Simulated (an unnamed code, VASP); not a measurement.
# BaS in two plane-wave programs, part 2 of 2

Wanted: the spread between two codes on one cell, functional and k mesh. The cell is taken from a series of runs on this material, whose earlier steps may have relaxed, scaled, displaced or heated it; both programs get it as it stands.

VASP 6.6.1 and the unnamed code.

So far: Starting point; VASP: zone-centre phonons, LDA.

## 3. The unnamed code: zone-centre phonons, LDA

Level of this step: the unnamed code beside VASP: Kohn-Sham DFT, plane waves, LDA (unnamed code).

The unnamed code runs on its PAW soft_1 files.

The same cell, functional (in two slightly different forms) and mesh now go to the unnamed code, which takes its cutoff from its data sets.

Contents of input.yaml:

```yaml
crystal:
  lattice:
    - [0.0, 3.1357693427, 3.1357693427]
    - [3.1357693427, 0.0, 3.1357693427]
    - [3.1357693427, 3.1357693427, 0.0]
  atoms:
    - { symbol: Ba, position: [0.0, 0.0, 0.0] }
    - { symbol: S, position: [0.5, 0.5, 0.5] }
kpoints:
  mp_grid: { grid: [8, 8, 8] }
hamiltonian:
  xc: lda
  pseudopotentials: { kind: paw, paw: { folder: soft_1 }, xc_functional: pbe }
scf:
  occupations: { method: fixed }
output:
  eigenvalues: true
phonons:
  method: dfpt
  dielectric: true
  rigid_motions: translations
  raman: true
```

Command:

```sh
$ dft run input.yaml --threads 4 --pin off --max-ram 10240MiB --backend cpu --events-out ev --progress --plain --runs-dir out
```

Numbers of over 12 decimals in the logs are rounded to 6 here.

The log of the run:

```text
Engine: dft, x86_64-unknown-linux-gnu
Pseudopotentials: kind: paw
Pseudopotential: Ba, paw, valence charge 10, recommended cutoff 420 eV (normal), soft_1/Ba.paw
Pseudopotential: S, paw, valence charge 6, recommended cutoff 420 eV (normal), soft_1/S.paw
Functional definition: SPW92
  exchange = slater_x
  correlation = pw_c
Crystal: 2 atoms, lattice volume = 61.668 Å³
Basis set: ecut = 420 eV, 1243 PW (Γ), exchange–correlation on 60×60×60 points (8 copies of the dense FFT grid, shifted against one another)
Bands: 12, of which v1, the nominal top of the filled ones, is band 8 counted from 1 (7 counted from 0)
Symmetry: 48 space group operations
k-points: 59 of 512 (irreducible under 8 space group operations, time reversal used)
Non-local potential: Ba, projectors of the file, l = 0: 3, l = 1: 2, l = 2: 2, l = 3: 2
Non-local potential: S, projectors of the file, l = 0: 2, l = 1: 2, l = 2: 1
PAW form: soft (Blöchl's): semilocal exchange-correlation on the pseudo side does not see the compensation charge
PAW frozen core: Ba, regenerated for the run's functional, and the local potential with it (the file was generated under x = pbe(κ = 0.804, μ = 0.219515), c = pbe(β = 0.066725))
PAW frozen core: S, regenerated for the run's functional, and the local potential with it (the file was generated under x = pbe(κ = 0.804, μ = 0.219515), c = pbe(β = 0.066725))
PAW one-centre angular grid: Ba, 194 points (default); XC on 64 Gauss nodes
PAW one-centre angular grid: S, 110 points (default); XC on 64 Gauss nodes
Initial density: superposition of atomic densities (chi_scale 0.1, normalization cell, long waves kept (reshape's long-wave potential 0.00 eV rms))
Initial wavefunctions: pseudopotential atomic-orbital guess
Functional: x = slater, c = lda
SCF iter   1: F=—  HF=-6653.776179 eV  |F-HF|=—  |Δ(HF+E_count)|=         —  Δρ=2.24e-2  dr2=5.45e-1  ethr=3.10e-3  ⟨swp⟩=5.7  Hψ=4210  notcnv=0  defer=79
preconditioner: auto → none  [insulator: Δε(μ)=1.632 eV  Ē_g=11.948 eV  n_scr=14 (ndim 8)  ℏωp=17.7 eV  f_vac=0.000  ε∞_Penn≈3.2]
SCF iter   2: F=—  HF=-6653.598485 eV  |F-HF|=—  |Δ(HF+E_count)|=   1.78e-1  Δρ=8.71e-3  dr2=9.12e-2  ethr=3.10e-3  ⟨swp⟩=3.7  Hψ=1924  notcnv=0  defer=89
SCF iter   3: F=—  HF=-6653.582647 eV  |F-HF|=—  |Δ(HF+E_count)|=   1.58e-2  Δρ=4.62e-3  dr2=1.59e-2  ethr=5.70e-4  ⟨swp⟩=2.0  Hψ=990  notcnv=0  defer=107
SCF iter   4: F=—  HF=-6653.580347 eV  |F-HF|=—  |Δ(HF+E_count)|=   2.30e-3  Δρ=8.75e-4  dr2=5.54e-4  ethr=9.93e-5  ⟨swp⟩=2.3  Hψ=1035  notcnv=0  defer=111
SCF iter   5: F=—  HF=-6653.580400 eV  |F-HF|=—  |Δ(HF+E_count)|=   5.31e-5  Δρ=9.46e-5  dr2=3.55e-6  ethr=3.46e-6  ⟨swp⟩=2.5  Hψ=1124  notcnv=0  defer=114
SCF iter   6: F=—  HF=-6653.580400 eV  |F-HF|=—  |Δ(HF+E_count)|=   1.47e-7  Δρ=2.04e-5  dr2=3.87e-7  ethr=2.22e-8  ⟨swp⟩=2.0  Hψ=1180  notcnv=0  defer=60
SCF iter   7: F=—  HF=-6653.580400 eV  |F-HF|=—  |Δ(HF+E_count)|=   6.50e-7  Δρ=2.28e-6  dr2=4.34e-9  ethr=2.42e-9  ⟨swp⟩=2.0  Hψ=1167  notcnv=0  defer=29
SCF iter   8: F=-6653.580400 eV  HF=-6653.580400 eV  |F-HF|=2.91e-11  |Δ(HF+E_count)|=   2.07e-9  Δρ=2.20e-7  dr2=3.47e-11  ethr=1.00e-12  ⟨swp⟩=9.5  Hψ=6464  notcnv=0
SCF 1 converged in 8 iterations: F = -6653.580400 eV  dr2 = 3.47e-11
  greatest PAW one-centre occupation: 0.956 electrons in one spin orbital (limit 2), on the Ba atom at site 0 (counted from 0), in its partial waves of l = 0
DFPT response loops at Γ: preconditioner auto → none (the input reference at scf.mixing.eps_inf says where Resta's filter doesn't serve); β = 0.50; Broyden in place of MSR1
── the response to a field inside a basis, on 10×10×10 k-points: an SCF that follows is theirs, and a resumed run solves both again ──
Bands: 9, of which v1, the nominal top of the filled ones, is band 8 counted from 1 (7 counted from 0)
k-points: 110 of 1000 (irreducible under 12 space group operations)
Initial density: handed on by an earlier stage of this run
Initial wavefunctions: pseudopotential atomic-orbital guess (no wavefunctions were taken with the density)
Eigensolver: Dense (110 Hₖ)
SCF iter   1: F=—  HF=-6653.579608 eV  |F-HF|=—  |Δ(HF+E_count)|=         —  Δρ=6.56e-5  dr2=3.68e-7  ethr=1.00e-1
preconditioner: auto → none  [insulator: Δε(μ)=2.023 eV  Ē_g=10.147 eV  n_scr=14 (ndim 8)  ℏωp=17.7 eV  f_vac=0.000  ε∞_Penn≈4.0]
SCF iter   2: F=—  HF=-6653.579609 eV  |F-HF|=—  |Δ(HF+E_count)|=   3.93e-7  Δρ=3.30e-5  dr2=9.09e-8  ethr=2.30e-9
SCF iter   3: F=—  HF=-6653.579609 eV  |F-HF|=—  |Δ(HF+E_count)|=   1.37e-7  Δρ=1.56e-6  dr2=2.83e-9  ethr=5.68e-10
SCF iter   4: F=-6653.579609 eV  HF=-6653.579609 eV  |F-HF|=4.73e-11  |Δ(HF+E_count)|=  8.09e-10  Δρ=2.97e-7  dr2=7.64e-11  ethr=1.77e-11
SCF 1 converged in 4 iterations: F = -6653.579609 eV  dr2 = 7.64e-11
DFPT response loops at Γ: mixed as the last ones told, above
DFPT response loops at Γ: mixed as the last ones told, above
SCF converged after 8 iterations
Free energy (F): -6653.580400 eV
Harris-Foulkes:  -6653.580400 eV  (|F-HF|=2.91e-11)
Internal energy: -6653.580400 eV  (E = F + TS)
E sigma→0 (E₀):  -6653.580400 eV
Fermi energy:    6.083154 eV
--- Per-component energies (eV) ---
  E_band       = -45.338259
  E_kinetic    = 267.039828
  E_local      = -416.700101  (includes V_loc(G=0)·N_el)
  E_nonlocal   = 131.871092
  E_hartree    = 120.155503
  E_xc         = -286.013747
  E_vxc        = -213.128550  (∫ρ·V_xc dr)
  E_paw        = -5604.410155  (= ΣΔE_a)
  E_vpaw       = -54.731417  (= ΣTr[D̂ρ^β])
  E_aug_tail   = -0.000004  (compensation charges beyond the density's cutoff)
  E_ewald      = -865.958534
  E_core_change = 0.435718  (= ΣΔE_core)
  E_smearing   = -0.000000  (= −TS)
  E_closure    = -0.000000  (closes the sum)
  Σ components = -6653.580400   (vs F -6653.580400, Δ=0.00e0)
--- Band table (eV; the first three rows and the last of 59) ---
  k-point 0: bands = [... 4 lower, -4.2567, 6.0832, 6.0832, 6.0832, 9.7506, 9.9016, 9.9016, 9.9016]
  k-point 1: bands = [... 4 lower, -3.7925, 5.6475, 5.8625, 5.8625, 9.8745, 10.1384, 10.1384, 10.3815]
  k-point 2: bands = [... 4 lower, -3.2432, 4.8651, 5.4270, 5.4270, 10.0640, 10.8053, 10.8053, 11.6474]
  k-point 58: bands = [... 4 lower, -3.4276, 4.9102, 5.6828, 5.6828, 10.2578, 10.2578, 12.6337, 13.1119]
--- Phonons (Γ-DFPT): 2 representative perturbations + reference, on 59 of 512 k-points (Σ response iterations 6) ---
  k mesh reduced under 8 symmetry operations, with k and −k counted as one. Each operation leaves every solved perturbation unchanged. A smaller set is not considered because the run solves the response to a homogeneous field
  ASR residual: 3.267e-4 → 0.000e0 eV/Å²; symmetrization residual: 4.028e-6 eV/Å²
  ASR residual per site (eV/Å²): 3.27e-4 1.29e-4
  Γ frequencies (cm⁻¹): 0.00 0.00 0.00 151.42 151.42 151.42
  ε∞ (high-frequency dielectric tensor):
        5.130202    -0.000000     0.000000
       -0.000000     5.130202    -0.000000
        0.000000    -0.000000     5.130202
  ε⁰ (static dielectric tensor: ions relaxed, cell fixed):
       14.393999    -0.000000     0.000000
       -0.000000    14.393999    -0.000000
        0.000000    -0.000000    14.393999
  ε⁰ − ε∞ (ionic part):
        9.263797    -0.000000     0.000000
       -0.000000     9.263797    -0.000000
        0.000000    -0.000000     9.263797
  softest optical mode at Γ: 151.42 cm⁻¹; the repairs (sum rule, projections) moved no ω² at Γ by more than (1.14 cm⁻¹)²
  Born effective charges Z* (e; rows j = field, columns β = displacement):
    site 0:
         2.63042   -0.00000    0.00000
        -0.00000    2.63042   -0.00000
         0.00000   -0.00000    2.63042
    site 1:
        -2.63042    0.00000   -0.00000
         0.00000   -2.63042    0.00000
        -0.00000    0.00000   -2.63042
  Z* charge neutrality: 5.752e-4 e pre-enforcement
  solved inside a basis spanned on kpoints, on 10×10×10 k-points: ε∞ is read to err by 1.3e-2, Z* by 1.1e-2 e (field_mesh: kpoints solves on kpoints); Z* is corrected for what the basis lacks
  Raman tensors (in the event stream and the table raman_tensors.tsv): an entry may err by 1.4e-3 Å², one of the second-order susceptibility by 1.3e-19 pm/V (basis, points and sum rule); their sum over the sites missed zero by 5.541e-21 Å² ahead of its enforcement
  optical modes at Γ without the LO–TO term, one row a degenerate level:
      ω (cm⁻¹)  modes    IR ((D/Å)²/amu)  static Raman (Å⁴/amu)  depolarisation
        151.42      3            18.4244                 0.0000               —
  optical modes at Γ + LO–TO along q̂ = [1.0000, 0.0000, 0.0000]:
      ω (cm⁻¹)  modes    IR ((D/Å)²/amu)  static Raman (Å⁴/amu)  depolarisation
        151.42      2            12.2830                 0.0000               —
        253.64      1             6.1415                 0.0000               —
  optical modes at Γ + LO–TO along q̂ = [0.0000, 1.0000, 0.0000]:
      ω (cm⁻¹)  modes    IR ((D/Å)²/amu)  static Raman (Å⁴/amu)  depolarisation
        151.42      2            12.2830                 0.0000               —
        253.64      1             6.1415                 0.0000               —
  optical modes at Γ + LO–TO along q̂ = [0.0000, 0.0000, 1.0000]:
      ω (cm⁻¹)  modes    IR ((D/Å)²/amu)  static Raman (Å⁴/amu)  depolarisation
        151.42      2            12.2830                 0.0000               —
        253.64      1             6.1415                 0.0000               —
```

The job ended after 45 s (4 threads of AMD EPYC 9R14 (Zen 4), shared host; peak memory 0.94 GiB).

In the SCF lines HF is the Harris–Foulkes energy and dr2 the Hartree energy of the density residual, in eV; the loop may stop once dr2 is under the threshold and the program's other checks hold. Hψ counts applications of the Hamiltonian.

## 4. Side by side

Known differences besides the potentials themselves: fixed occupations in the unnamed code, narrow Gaussian smearing in VASP; VASP's response is taken on the typed mesh, the unnamed code refines its own for the field response alone; the cutoff is 420 eV in the unnamed code and 500 eV in VASP; VASP's log shows a relativistic correction to its local exchange, the unnamed code's none. Total energies have different zeros and are not compared.

Compared:

| quantity | unnamed code | VASP | difference |
| --- | --- | --- | --- |
| ε∞ xx | 5.13 | 5.28 | -2.90 % |
| ε∞ yy | 5.13 | 5.28 | -2.90 % |
| ε∞ zz | 5.13 | 5.28 | -2.90 % |
| Born charge of Ba1 (mean of the diagonal) (e) | 2.63 | 2.65 | -0.02 |
| Born charge of S2 (mean of the diagonal) (e) | -2.63 | -2.65 | +0.02 |
| optical mode 1 to 3 (cm⁻¹) | 151.4 | 158.6 | -4.50 % |

Modes are paired by rising frequency, not by their patterns, so a pair may set unlike modes beside each other; they are those without the splitting of longitudinal modes.

## 5. Results

```json
{
 "r.m.s. difference of the optical zone-centre modes, each program's sorted by frequency (zone-centre phonons, LDA)": "7.1 cm⁻¹",
 "difference in optical mode 1 to 3 (zone-centre phonons, LDA)": "-4.5 %"
}
```

In words: The r.m.s. difference of the optical zone-centre modes, each program's sorted by frequency is 7.1 cm⁻¹ (zone-centre phonons, LDA). Among the rows given in per cent, the largest difference of the zone-centre phonons, LDA pair is in optical mode 1 to 3, -4.5 %. How closely two codes agree says nothing of how well the functional describes the real material.

[Lines on the potential files, build, host, timing and source positions are cut from VASP's logs without a mark.]

[Logs are printed without paths, hosts, clocks, repeated set-up lines and the standing remarks that a program may print on its own settings, such as how far it seeks lower states.]

[Hosts, paths, dates, database ids (printed as entryN), source tags and the programs' standing remarks are cut or masked in the printed files.]

[VASP runs that did not converge can be left out without a line of their own.]
